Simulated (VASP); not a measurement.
Here is a VASP 6.6.1 calculation.

File INCAR:

```
PREC     = Accurate       # precision mode
ENCUT    = 520            # plane-wave cutoff, eV
EDIFF    = 1E-7           # SCF threshold, eV
ISMEAR   = 0              # smearing method
SIGMA    = 0.1            # smearing width, eV
LREAL    = False          # projectors in reciprocal space
LASPH    = True           # aspherical terms in the spheres
NELM     = 80             # most SCF steps
ALGO     = Normal         # electronic algorithm
ISIF     = 2              # what is computed and relaxed
LWAVE    = False          # write WAVECAR
LCHARG   = True           # write CHGCAR
GGA      = PE             # functional
LELF     = True           # ELF
LVHAR    = True         
NBANDS   = 46             # bands
```

The input KPOINTS:

```
Automatic mesh
0
Gamma
  3 3 3
```

File POSCAR:

```
K2GaF6
1.0
    0.0000000000      4.4003710000      4.4003710000
    4.4003710000      0.0000000000      4.4003710000
    4.4003710000      4.4003710000      0.0000000000
K Ga F
2 1 6
Direct
    0.1918801846      0.2334746320      0.2849627906
    0.2844463569     -0.1195711680     -0.0997269321
    0.5111474692      0.5056929291      0.4920854401
    0.7453723788      0.4769636469      0.1540851896
    0.2372094308      0.7801293345      0.3526410614
    0.2644602012      0.5334168414      0.8270136768
    0.7546418245      0.2348926943      0.6737188751
    0.3910052130      0.2613261473      0.5282284153
    0.6324374695      0.7640234198      0.4311610316
```

Potentials or basis: VASP PAW PBE potentials, release 64 (K_sv, Ga_d, F).

Launch:

```bash
$ cat potpaw_PBE.64/K_sv/POTCAR potpaw_PBE.64/Ga_d/POTCAR potpaw_PBE.64/F/POTCAR > POTCAR
$ mpirun -np 1 vasp_std > vasp.out
```

Task: What does it give for the largest force?

Result: 0.102 eV/Å.

Task: Predict the pressure.

Result: 3.1 GPa.

Task: Predict the band gap on the k mesh.

Result: None (metal or under the smearing width).

Stress tensor (GPa, compression positive):
```
 3.24  1.34  0.97
 1.34  2.41 -1.25
 0.97 -1.25  3.59
```

Caveat: the k mesh is coarse (spacing up to 0.41 Å⁻¹), so the values aren't converged; an odd number of electrons without spin polarisation forces a metal; a magnetic or distorted state may lie lower.

Timing: the PBE single point behind this (9 atoms in its input) took 3.8 min of wall time on one MPI rank of Intel Xeon 6975P-C (Granite Rapids). The host was shared with other jobs.
